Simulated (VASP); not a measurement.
# Fe (Im-3m) in VASP: notebook

One crystal, Fe, is run at these levels: r2SCAN; tasks: single point, relaxation of cell and atoms.

All numbers are computed with VASP 6.6.1; they aren't measurements. Logs are shortened: lines on timing, memory, paths and dates and some standing lists are left out, and cuts for length are marked.

## (1) The cell of the first run

The structure is cubic, space group Im-3m (No. 229). Conventional cell: a = 2.869 Å, b = 2.869 Å, c = 2.869 Å, α = 90.00°, β = 90.00°, γ = 90.00°. Around Fe (site symmetry m-3m) lie 8 Fe at 2.48 Å.

## (2) Single point, r2SCAN, collinear spin, typed start (relaxed under DFT r2SCAN, scalar-relativistic, plane waves, PAW)

The input, POSCAR:

```
Fe
1.0
   -1.4345603556      1.4345603556      1.4345603556
    1.4345603556     -1.4345603556      1.4345603556
    1.4345603556      1.4345603556     -1.4345603556
Fe
1
Direct
    0.0000000000      0.0000000000      0.0000000000
```

The input, INCAR.step1:

```
SYSTEM = Fe
ALGO     = Normal         ! electronic algorithm
EDIFF    = 1E-4           ! SCF threshold, eV
ENCUT    = 520            ! plane-wave cutoff, eV
GGA      = PE             ! functional
ISMEAR   = 0              ! smearing method
ISPIN    = 2              ! spin polarisation
LASPH    = .TRUE.         ! aspherical terms in the spheres
LCHARG   = .FALSE.        ! write CHGCAR
LMAXMIX  = 4              ! l up to which the mixer works
LREAL    = .FALSE.        ! projectors in reciprocal space
LWAVE    = .TRUE.         ! write WAVECAR
MAGMOM   = 2.44           ! initial moments
NBANDS   = 14             ! bands
NELM     = 150            ! most SCF steps
PREC     = Accurate       ! precision mode
SIGMA    = 0.15           ! smearing width, eV
```

The input, INCAR.step2:

```
SYSTEM = Fe
ALGO     = Normal         ! electronic algorithm
EDIFF    = 1E-7           ! SCF threshold, eV
ENCUT    = 520            ! plane-wave cutoff, eV
ISIF     = 2              ! what is computed and relaxed
ISMEAR   = 0              ! smearing method
ISPIN    = 2              ! spin polarisation
ISTART   = 1            
LASPH    = .TRUE.         ! aspherical terms in the spheres
LCHARG   = .TRUE.         ! write CHGCAR
LELF     = .TRUE.         ! ELF
LMAXMIX  = 4              ! l up to which the mixer works
LMIXTAU  = .TRUE.       
LORBIT   = 11             ! projections on sites
LREAL    = .FALSE.        ! projectors in reciprocal space
LVHAR    = .TRUE.       
LWAVE    = .FALSE.        ! write WAVECAR
MAGMOM   = 2.44           ! initial moments
METAGGA  = R2SCAN         ! meta-GGA
NBANDS   = 14             ! bands
NELM     = 150            ! most SCF steps
PREC     = Accurate       ! precision mode
SIGMA    = 0.15           ! smearing width, eV
```

The input, KPOINTS:

```
k-points
0
G
  15 15 15
  0 0 0
```

Potentials or basis: VASP PAW PBE potentials, release 64 (Fe).

The run is started by

```bash
$ cat potpaw_PBE.64/Fe/POTCAR > POTCAR
$ cp INCAR.step1 INCAR
$ mpirun -np 1 vasp_std > vasp.out
$ cp INCAR.step2 INCAR
$ mpirun -np 1 vasp_std > vasp.out
```

OUTCAR:

```text
SYSTEM = Fe
   EDIFF = 1E-7
   ENCUT = 520
   ISIF = 2
   ISMEAR = 0
   ISPIN = 2
   ISTART = 1
   LASPH = .TRUE.
   LORBIT = 11
   LREAL = .FALSE.
   METAGGA = R2SCAN
   NELM = 150
   PREC = Accurate

 ion  position               nearest neighbor table
   1  0.000  0.000  0.000-

  LATTYP: Found a body centered cubic cell.
 ALAT       =     2.8691207112

  Lattice vectors:

 A1 = (  -1.4345603556,   1.4345603556,   1.4345603556)
 A2 = (   1.4345603556,  -1.4345603556,   1.4345603556)
 A3 = (   1.4345603556,   1.4345603556,  -1.4345603556)

Analysis of symmetry for initial positions (statically):
=====================================================================
 Subroutine PRICEL returns:
 Original cell was already a primitive cell.

 Routine SETGRP: Setting up the symmetry group for a
 body centered cubic supercell.

 Subroutine GETGRP returns: Found 48 space group operations
 (whereof 48 operations were pure point group operations)
 out of a pool of 48 trial point group operations.

The static configuration has the point symmetry O_h .

Analysis of symmetry for dynamics (positions and initial velocities):
=====================================================================
 Subroutine PRICEL returns:
 Original cell was already a primitive cell.

 Routine SETGRP: Setting up the symmetry group for a
 body centered cubic supercell.

 Subroutine GETGRP returns: Found 48 space group operations
 (whereof 48 operations were pure point group operations)
 out of a pool of 48 trial point group operations.

The dynamic configuration has the point symmetry O_h .

Analysis of structural, dynamic, and magnetic symmetry:
=====================================================================
 Subroutine PRICEL returns:
 Original cell was already a primitive cell.

 Routine SETGRP: Setting up the symmetry group for a
 body centered cubic supercell.

 Subroutine GETGRP returns: Found 48 space group operations
 (whereof 48 operations were pure point group operations)
 out of a pool of 48 trial point group operations.

The overall configuration has the point symmetry O_h .

 Subroutine INISYM returns: Found 48 space group operations
 (whereof 48 operations are pure point group operations),
 and found     1 'primitive' translations

----------------------------------------------------------------------------------------

                                     Primitive cell

  volume of cell :      11.8091

  direct lattice vectors                    reciprocal lattice vectors
    -1.434560356  1.434560356  1.434560356     0.000000000  0.348538838  0.348538838
     1.434560356 -1.434560356  1.434560356     0.348538838  0.000000000  0.348538838
     1.434560356  1.434560356 -1.434560356     0.348538838  0.348538838  0.000000000

  length of vectors
     2.484731422  2.484731422  2.484731422     0.492908352  0.492908352  0.492908352

  position of ions in fractional coordinates (direct lattice)
     0.000000000  0.000000000  0.000000000

  ion indices of the primitive-cell ions
   primitive index   ion index
                 1           1

----------------------------------------------------------------------------------------

 KPOINTS: k-points

Automatic generation of k-mesh.
 Grid dimensions read from file:
 generate k-points for:   15   15   15

 Generating k-lattice:

  Cartesian coordinates                     Fractional coordinates (reciprocal lattice)
     0.000000000  0.023235923  0.023235923     0.066666667  0.000000000  0.000000000
     0.023235923  0.000000000  0.023235923     0.000000000  0.066666667  0.000000000
     0.023235923  0.023235923  0.000000000     0.000000000  0.000000000  0.066666667

  Length of vectors
     0.032860557  0.032860557  0.032860557

  Shift w.r.t. Gamma in fractional coordinates (k-lattice)
     0.000000000  0.000000000  0.000000000

 Subroutine IBZKPT returns following result:
 ===========================================

 Found    120 irreducible k-points:

 Following reciprocal coordinates:
            Coordinates               Weight
  0.000000  0.000000  0.000000      1.000000
  0.066667  0.000000  0.000000     12.000000
  0.133333  0.000000  0.000000     12.000000
  0.200000  0.000000  0.000000     12.000000
  0.266667  0.000000  0.000000     12.000000
  0.333333  0.000000  0.000000     12.000000
[... 16 lines left out ...]
  0.333333  0.200000  0.000000     48.000000
  0.400000  0.200000  0.000000     24.000000
 [... further k-points ...]
   k-points           NKPTS =    120   k-points in BZ     NKDIM =    120   number of bands    NBANDS=     14
   number of dos      NEDOS =    301   number of ions     NIONS =      1
   total plane-waves  NPLWV =   5832
   dimension x,y,z NGX =    18 NGY =   18 NGZ =   18
   dimension x,y,z NGXF=    36 NGYF=   36 NGZF=   36
   ions per type =               1
   NGX,Y,Z   is equivalent  to a cutoff of  12.04, 12.04, 12.04 a.u.
   NGXF,Y,Z  is equivalent  to a cutoff of  24.09, 24.09, 24.09 a.u.
 SYSTEM =  Fe
   PREC   = accura    normal or accurate (medium, high low for compatibility)
   ISTART =      1    job   : 0-new  1-cont  2-samecut
   ICHARG =      0    charge: 1-file 2-atom 10-const
   ISPIN  =      2    spin polarized calculation?
   LNONCOLLINEAR =      F non collinear calculations
   LSORBIT =      F    spin-orbit coupling
   LASPH  =      T    aspherical Exc in radial PAW
   ENCUT  =  520.0 eV  38.22 Ry    6.18 a.u.   4.62  4.62  4.62*2*pi/ulx,y,z
   NELM   =    150;   NELMIN=  2; NELMDL=  0     # of ELM steps
   EDIFF  = 0.1E-06   stopping-criterion for ELM
   LREAL  =      F    real-space projection
   EDIFFG = 0.1E-05   stopping-criterion for IOM
   NSW    =      0    number of steps for IOM
   IBRION =     -1    ionic relax: 0-MD 1-quasi-New 2-CG
   NFREE  =      0    steps in history (QN), initial steepest desc. (CG)
   ISIF   =      2    stress and relaxation
   ISYM   =      2    0-nonsym 1-usesym 2-fastsym
   POTIM  = 0.5000    time-step for ionic-motion
   TEBEG  =    0.0;   TEEND  =   0.0 temperature during run
   PSTRESS=    0.0 pullay stress
   NELECT =       8.0000    total number of electrons
   NUPDOWN=      -1.0000    fix difference up-down
   EMIN   =  10.00;   EMAX   =-10.00  energy-range for DOS
   EFERMI =   0.00;   METHOD = LEGACY
   ISMEAR =     0;   SIGMA  =   0.15  broadening in eV -4-tet -1-fermi 0-gaus
   EFERMI_NEDOS =   21; number of points for ismear=-14 and -15
   IALGO  =     38    algorithm
   IMIX   =      4    mixing-type and parameters
     AMIX     =   0.40;   BMIX     =  1.00
     AMIX_MAG =   1.60;   BMIX_MAG =  1.00
  volume/ion in A,a.u.               =      11.81        79.69
  Fermi-wavevector in a.u.,A,eV,Ry     =   1.437803  2.717053 28.127011  2.067277
  Thomas-Fermi vector in A             =   2.556840
   LORBIT       =     11    0 simple, 1 ext, 2 COOP (PROOUT), +10 PAW based schemes
   METAGGA = R2SCAN    functional components
   LHFCALC =     F    Hartree Fock is set to
   AEXX    =    0.0000 exact exchange contribution
   IVDW    =     0    specifies the selected vdW correction
   LEPSILON=     F    determine dielectric tensor
   LRPA    =     F    only Hartree local field effects (RPA)
 spin polarized calculation
 Gauss-broadening in eV      SIGMA  =   0.15
  energy-cutoff  :      520.00
  volume of cell :       11.81
 maximum number of plane-waves:       333
   NGX =  9   NGY =  9   NGZ =  9

 number of electron       7.9999996 magnetization       2.6690339

 Free energy of the ion-electron system (eV)
  ---------------------------------------------------
  ext. energy  EPLUGINS =         0.00000000
  ---------------------------------------------------
  free energy    TOTEN  =       -14.36402184 eV

  energy without entropy =      -14.35581108  energy(sigma->0) =      -14.35991646

 E-fermi :   5.4610     XC(G=0): -13.9999

 val. band max:        5.4429463857   @ k =   0.1333   0.0667  -0.0000
 cond. band min:       5.4634452750   @ k =  -0.2667   0.2667   0.2667
 fundamental gap:      0.0204988893
 Fermi energy:         5.4610404405

 spin component 1

 k-point     1 :       0.0000    0.0000    0.0000
  band No.  band energies     occupation
      1      -3.0327      1.00000
      2       2.3702      1.00000
      3       2.3703      1.00000
      4       2.3703      1.00000
      5       3.5749      1.00000
      6       3.5749      1.00000
      7      31.0505      0.00000
      8      31.0506      0.00000
      9      31.0506      0.00000
     10      35.8700      0.00000
     11      35.8700      0.00000
     12      37.5155      0.00000
     13      37.5155      0.00000
     14      37.5162      0.00000
[... 375 lines left out ...]
 k-point    24 :       0.4000    0.2000    0.0000
  band No.  band energies     occupation
      1       0.7468      1.00000
      2       1.5102      1.00000
      3       2.6039      1.00000
      4       3.6072      1.00000
      5       4.0865      1.00000
      6       8.9940      0.00000
      7      12.5649      0.00000
      8      18.0603      0.00000
      9      24.7046      0.00000
     10      31.8334      0.00000
     11      36.6714      0.00000
     12      39.5074      0.00000
     13      43.3763      0.00000
     14      50.0012      0.00000

 [... further k-points ...]

 spin component 2

 k-point     1 :       0.0000    0.0000    0.0000
  band No.  band energies     occupation
      1      -3.6468      1.00000
      2       5.8269      0.00028
      3       5.8270      0.00028
      4       5.8270      0.00028
      5       8.0144      0.00000
      6       8.0144      0.00000
      7      30.6943      0.00000
      8      30.6944      0.00000
      9      30.6944      0.00000
     10      36.4692      0.00000
     11      36.4692      0.00000
     12      39.3060      0.00000
     13      39.3060      0.00000
     14      39.3065      0.00000
[... 375 lines left out ...]
 k-point    24 :       0.4000    0.2000    0.0000
  band No.  band energies     occupation
      1       2.8414      1.00000
      2       4.3501      1.00000
      3       4.4888      1.00000
      4       7.7976      0.00000
      5       8.2949      0.00000
      6      10.8734      0.00000
      7      14.5841      0.00000
      8      19.1178      0.00000
      9      25.7129      0.00000
     10      32.4703      0.00000
     11      37.2627      0.00000
     12      40.9825      0.00000
     13      45.5590      0.00000
     14      50.8811      0.00000

 [... further k-points ...]

------------------------ aborting loop because EDIFF is reached ----------------------------------------

  FORCE on cell =-STRESS in cart. coord.  units (eV):
  Direction    XX          YY          ZZ          XY          YZ          ZX
  --------------------------------------------------------------------------------------
  -------------------------------------------------------------------------------------
  Total       -0.0278910     -0.0278910     -0.0278910      0.0000000      0.0000000      0.0000000
  in kB       -3.7840597     -3.7840597     -3.7840597      0.0000000      0.0000000      0.0000000
  external PRESSURE =      -3.7840597 kB  Pullay stress =       0.0000000 kB

 VOLUME and BASIS-vectors are now :
 -----------------------------------------------------------------------------
  energy-cutoff  :      520.00
  volume of cell :       11.81
      direct lattice vectors                 reciprocal lattice vectors
    -1.434560356  1.434560356  1.434560356     0.000000000  0.348538838  0.348538838
     1.434560356 -1.434560356  1.434560356     0.348538838  0.000000000  0.348538838
     1.434560356  1.434560356 -1.434560356     0.348538838  0.348538838  0.000000000

 POSITION                                       TOTAL-FORCE (eV/Angst)
 -----------------------------------------------------------------------------------
      0.00000      0.00000      0.00000        -0.000000      0.000000     -0.000000
 -----------------------------------------------------------------------------------
    total drift:                                0.000000      0.000000      0.000000

  FREE ENERGIE OF THE ION-ELECTRON SYSTEM (eV)
  ---------------------------------------------------
  free  energy   TOTEN  =       -14.3640218404 eV

  energy  without entropy=      -14.3558110826  energy(sigma->0) =      -14.35991646

 total charge

# of ion       s       p       d       tot
------------------------------------------
    1        0.478   0.549   6.166   7.192

 magnetization (x)

# of ion       s       p       d       tot
------------------------------------------
    1       -0.012  -0.115   2.865   2.738
```

Wall time 63 s (1 thread of Intel Xeon 6975P-C (Granite Rapids), shared host); peak memory 0.14 GiB.

What came out:

```
Free energy                                           : -14.3640 eV
Pressure                                              : -0.4 GPa
Band gap on the k mesh                                : none (metal or under the smearing width)
Net moment                                            : 2.67 μB per cell
Site moments                                          : Fe +2.74 μB
Valence electrons inside the program's atomic spheres : Fe 7.19
```

Levels at points of the mesh, in eV from the Fermi level:
Spin up:
```tsv
k point	band 1	band 2	band 3	band 4	band 5	band 6	band 7	band 8	band 9	band 10
(0.00, 0.00, 0.00)	-8.49	-3.09	-3.09	-3.09	-1.89	-1.89	25.59	25.59	25.59	30.41
```
Spin down:
```csv
k point,band 1,band 2,band 3,band 4,band 5,band 6,band 7,band 8
"(0.00, 0.00, 0.00)",-9.11,0.37,0.37,0.37,2.55,2.55,25.23,25.23
```

Caveat: the PAW data sets were made with another functional, which shifts forces and pressure a little.

## (3) Relaxation of cell and atoms, r2SCAN, collinear spin, typed start (relaxed under DFT r2SCAN, scalar-relativistic, plane waves, PAW)

The input, POSCAR:

```
Fe
1.0
   -1.4157487861      1.4157487861      1.4157487861
    1.4157487861     -1.4157487861      1.4157487861
    1.4157487861      1.4157487861     -1.4157487861
Fe
1
Direct
    0.0000000000      0.0000000000      0.0000000000
```

The input, INCAR.step1:

```
SYSTEM = Fe
PREC     = Accurate       ! precision mode
ENCUT    = 600            ! plane-wave cutoff, eV
ISMEAR   = 0              ! smearing method
SIGMA    = 0.15           ! smearing width, eV
LREAL    = .False.        ! projectors in reciprocal space
LASPH    = .True.         ! aspherical terms in the spheres
NELM     = 150            ! most SCF steps
ISPIN    = 2              ! spin polarisation
MAGMOM   = 2.44           ! initial moments
LMAXMIX  = 4              ! l up to which the mixer works
GGA      = PE             ! functional
ALGO     = Normal         ! electronic algorithm
EDIFF    = 1E-4           ! SCF threshold, eV
LWAVE    = .True.         ! write WAVECAR
LCHARG   = .False.        ! write CHGCAR
```

The input, INCAR.step2:

```
SYSTEM = Fe
PREC     = Accurate       ! precision mode
ENCUT    = 600            ! plane-wave cutoff, eV
EDIFF    = 1E-6           ! SCF threshold, eV
ISMEAR   = 0              ! smearing method
SIGMA    = 0.15           ! smearing width, eV
LREAL    = .False.        ! projectors in reciprocal space
LASPH    = .True.         ! aspherical terms in the spheres
NELM     = 150            ! most SCF steps
ALGO     = Normal         ! electronic algorithm
ISIF     = 3              ! what is computed and relaxed
LWAVE    = .False.        ! write WAVECAR
LCHARG   = .False.        ! write CHGCAR
ISPIN    = 2              ! spin polarisation
MAGMOM   = 2.44           ! initial moments
LORBIT   = 11             ! projections on sites
LMAXMIX  = 4              ! l up to which the mixer works
METAGGA  = R2SCAN         ! meta-GGA
LMIXTAU  = .True.       
IBRION   = 2              ! ionic algorithm
NSW      = 80             ! ionic steps
EDIFFG   = -0.001         ! ionic threshold
ISTART   = 1
```

The input, KPOINTS:

```
regular mesh
0
Gamma
  15 15 15
  0 0 0
```

Potentials or basis: VASP PAW PBE potentials, release 64 (Fe).

The run is started by

```bash
$ cat potpaw_PBE.64/Fe/POTCAR > POTCAR
$ cp INCAR.step1 INCAR
$ mpirun -np 1 vasp_std > vasp.out
$ cp INCAR.step2 INCAR
$ mpirun -np 1 vasp_std > vasp.out
```

It took 3.6 min on 1 thread of Intel Xeon 6975P-C (Granite Rapids), shared host; peak memory 0.16 GiB.

It converged, with:

```
Free energy                                           : -14.3642 eV
Relaxed volume                                        : 11.78 Å³/atom
Relaxed cell                                          : a = 2.482 Å, b = 2.482 Å, c = 2.482 Å, α = 109.47°, β = 109.47°, γ = 109.47°
Space group after relaxing (to 0.05 Å)                : Im-3m (No. 229)
Energy gained by relaxing                             : 9.4 meV/atom
Ionic steps                                           : 12
Pressure after relaxing                               : 0.0 GPa
Band gap on the k mesh                                : none (metal or under the smearing width)
Net moment                                            : 2.67 μB per cell
Site moments                                          : Fe +2.73 μB
Valence electrons inside the program's atomic spheres : Fe 7.20
```

Step by step:
```tsv
step	energy change (eV)	largest force (eV/Å)	pressure (GPa)	volume (Å³)
1	0.0000	0.0000	7.31	11.35
2	-0.0004	0.0000	-6.32	12.22
3	-0.0094	0.0000	-0.06	11.78
4	-0.0094	0.0000	0.20	11.77
5	-0.0094	0.0000	0.04	11.77
6	-0.0094	0.0000	0.09	11.77
7	-0.0094	0.0000	0.10	11.77
8	-0.0094	0.0000	0.10	11.77
9	-0.0094	0.0000	0.08	11.77
10	-0.0094	0.0000	0.05	11.77
11	-0.0094	0.0000	0.05	11.77
12	-0.0094	0.0000	-0.01	11.78
```

Final structure:
```
CELL_PARAMETERS angstrom
-1.43321 1.43321 1.43321
1.43321 -1.43321 1.43321
1.43321 1.43321 -1.43321
ATOMIC_POSITIONS crystal
Fe 0.00000 0.00000 0.00000
```

Levels at points of the mesh, in eV from the Fermi level:
Spin up:
| k point | band 1 | band 2 | band 3 | band 4 | band 5 | band 6 | band 7 | band 8 | band 9 |
| --- | --- | --- | --- | --- | --- | --- | --- | --- | --- |
| (0.00, 0.00, 0.00) | -8.50 | -3.09 | -3.09 | -3.09 | -1.88 | -1.88 | 25.62 | 25.62 | 25.62 |
Spin down:
```
           k point  band 1  band 2  band 3  band 4  band 5  band 6
(0.00, 0.00, 0.00)   -9.12    0.37    0.37    0.37    2.56    2.56
```

Caveat: the PAW data sets were made with another functional, which shifts forces and pressure a little.
